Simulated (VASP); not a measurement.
## LaP in VASP 6.6.1, single-point calculation

INCAR

```
LASPH = .TRUE.
IBRION = -1
NSW = 0
GGA = PE
NELM = 120
ISMEAR = 0
PREC = Accurate
ISIF = 2
LCHARG = .FALSE.
LWAVE = .FALSE.
SIGMA = 0.1
LREAL = .FALSE.
NBANDS = 15
ENCUT = 520
EDIFF = 1E-7
```

KPOINTS

```
KPOINTS created by Atomic Simulation Environment
0
Gamma
8 8 8
0 0 0
```

POSCAR

```
La P
 1.0000000000000000
     0.0000000000000000    3.0374387733512340    3.0374387733512340
     3.0374387733512340    0.0000000000000000    3.0374387733512340
     3.0374387733512340    3.0374387733512340   -0.0000000000000000
 La  P
   1   1
Cartesian
 -0.0000000000000000 -0.0000000000000000 -0.0000000000000000
  3.0374387733512340  3.0374387733512340  3.0374387733512340
```

The recommended PBE PAW datasets give the neutral cell 16 valence electrons.

Command

```
mpirun -np 1 vasp_std
```

OSZICAR

```
N       E                     dE             d eps       ncg     rms          rms(c)
DAV:   1     0.130627874704E+03    0.13063E+03   -0.57772E+03   870   0.139E+03
DAV:   2     0.251694601855E+01   -0.12811E+03   -0.11446E+03  1068   0.197E+02
DAV:   3    -0.130822335033E+02   -0.15599E+02   -0.14812E+02  1241   0.106E+02
DAV:   4    -0.137423199180E+02   -0.66009E+00   -0.65654E+00  1587   0.176E+01
DAV:   5    -0.137777411133E+02   -0.35421E-01   -0.35417E-01  1210   0.335E+00    0.411E+00
DAV:   6    -0.134329242464E+02    0.34482E+00   -0.14722E+00  1473   0.528E+00    0.284E+00
DAV:   7    -0.134371060268E+02   -0.41818E-02   -0.95382E-02  1379   0.201E+00    0.140E+00
DAV:   8    -0.134478382284E+02   -0.10732E-01   -0.32982E-02  1375   0.181E+00    0.275E-01
DAV:   9    -0.134481442020E+02   -0.30597E-03   -0.40536E-03  1569   0.789E-01    0.201E-01
DAV:  10    -0.134481286021E+02    0.15600E-04   -0.16856E-04  1493   0.117E-01    0.661E-02
DAV:  11    -0.134481189861E+02    0.96160E-05   -0.17667E-04  1570   0.980E-02    0.218E-02
DAV:  12    -0.134481154548E+02    0.35313E-05   -0.16292E-05  1417   0.210E-02    0.544E-03
DAV:  13    -0.134481149270E+02    0.52776E-06   -0.21834E-06  1648   0.113E-02    0.185E-03
DAV:  14    -0.134481145751E+02    0.35191E-06   -0.16638E-07   825   0.272E-03    0.560E-04
DAV:  15    -0.134481144721E+02    0.10297E-06   -0.19998E-08   519   0.193E-03    0.330E-04
DAV:  16    -0.134481145264E+02   -0.54288E-07   -0.10367E-08   568   0.150E-03
   1 F= -.13448115E+02 E0= -.13447678E+02  d E =-.872966E-03
```

From OUTCAR

```
k-points           NKPTS =     29   k-points in BZ     NKDIM =     29   number of bands    NBANDS=     15

   NELECT =      16.0000    total number of electrons

   dimension x,y,z NGX =    32 NGY =   32 NGZ =   32
   dimension x,y,z NGXF=    64 NGYF=   64 NGZF=   64

  energy-cutoff  :      520.00
  volume of cell :       56.05
      direct lattice vectors                 reciprocal lattice vectors
     0.000000000  3.037438773  3.037438773    -0.164612372  0.164612372  0.164612372
     3.037438773  0.000000000  3.037438773     0.164612372 -0.164612372  0.164612372
     3.037438773  3.037438773  0.000000000     0.164612372  0.164612372 -0.164612372

 k-points in reciprocal lattice and weights: KPOINTS created by Atomic Simulation Env
   0.00000000  0.00000000  0.00000000       0.002
   0.12500000  0.00000000  0.00000000       0.016
   0.25000000  0.00000000  0.00000000       0.016
   0.37500000  0.00000000  0.00000000       0.016
   0.50000000  0.00000000  0.00000000       0.008
   0.12500000  0.12500000  0.00000000       0.012
   0.25000000  0.12500000  0.00000000       0.047
   0.37500000  0.12500000  0.00000000       0.047
   ...

 E-fermi :   6.2799

 k-point     1 :       0.0000    0.0000    0.0000
  band No.  band energies     occupation
      1     -25.6158      2.00000
      2      -9.1375      2.00000
      3      -9.1375      2.00000
      4      -9.1375      2.00000
      5      -2.8687      2.00000
      6       6.3352      0.43404
      7       6.3352      0.43404
      8       6.3352      0.43404
      9       8.0440      0.00000
     10       8.0440      0.00000
     11       8.0440      0.00000
     12       8.8345      0.00000
     13       8.8583      0.00000
     14       8.8583      0.00000
     15       9.3570      0.00000

 k-point     2 :       0.1250    0.0000    0.0000
  band No.  band energies     occupation
      1     -25.6096      2.00000
      2      -9.2389      2.00000
      3      -9.1444      2.00000
      4      -9.1444      2.00000
      5      -2.6756      2.00000
      6       5.6731      2.00000
      7       5.9244      2.00000
      8       5.9244      2.00000
      9       8.0394      0.00000
     10       8.2412      0.00000
     11       8.2412      0.00000
     12       9.0204      0.00000
     13       9.0519      0.00000
     14       9.0519      0.00000
     15       9.3588      0.00000

 k-point     3 :       0.2500    0.0000    0.0000
  band No.  band energies     occupation
      1     -25.5946      2.00000
      2      -9.4671      2.00000
      3      -9.1611      2.00000
      4      -9.1611      2.00000
      5      -2.2029      2.00000
      6       4.5341      2.00000
      7       5.2627      2.00000
      8       5.2627      2.00000
      9       8.1605      0.00000
     10       8.6454      0.00000
     11       8.6454      0.00000
     12       9.1766      0.00000
     13       9.1766      0.00000
     14       9.2148      0.00000
     15       9.3631      0.00000

 ...

  Total       -0.3047644     -0.3047644     -0.3047644      0.0000000      0.0000000     -0.0000000
  in kB       -8.7120877     -8.7120877     -8.7120877      0.0000000      0.0000000     -0.0000000
  external PRESSURE =      -8.7120877 kB  Pullay stress =       0.0000000 kB

 POSITION                                       TOTAL-FORCE (eV/Angst)
 -----------------------------------------------------------------------------------
      0.00000      0.00000      0.00000        -0.000000     -0.000000     -0.000000
      3.03744      3.03744      3.03744         0.000000      0.000000      0.000000
 -----------------------------------------------------------------------------------
    total drift:                                0.000000     -0.000000     -0.000000

  FREE ENERGIE OF THE ION-ELECTRON SYSTEM (eV)
  ---------------------------------------------------
  free  energy   TOTEN  =       -13.4481145264 eV

  energy  without entropy=      -13.4472415607  energy(sigma->0) =      -13.44767804
```

It converged. Results: gap between bands v and c on the k mesh -0.12 eV (bands overlap: a metal); least direct gap on the k mesh 0.12 eV; pressure -0.9 GPa. Band v is the last that the valence electrons fill when counted band by band, and c is the next.

On sound settings PBE gives a gap of -0.12 eV on its mesh and a pressure of -0.9 GPa for the intended cell.

The run took about 24 s on one core of a shared host (Intel Xeon Platinum 8488C) and held 0.19 GiB at most.
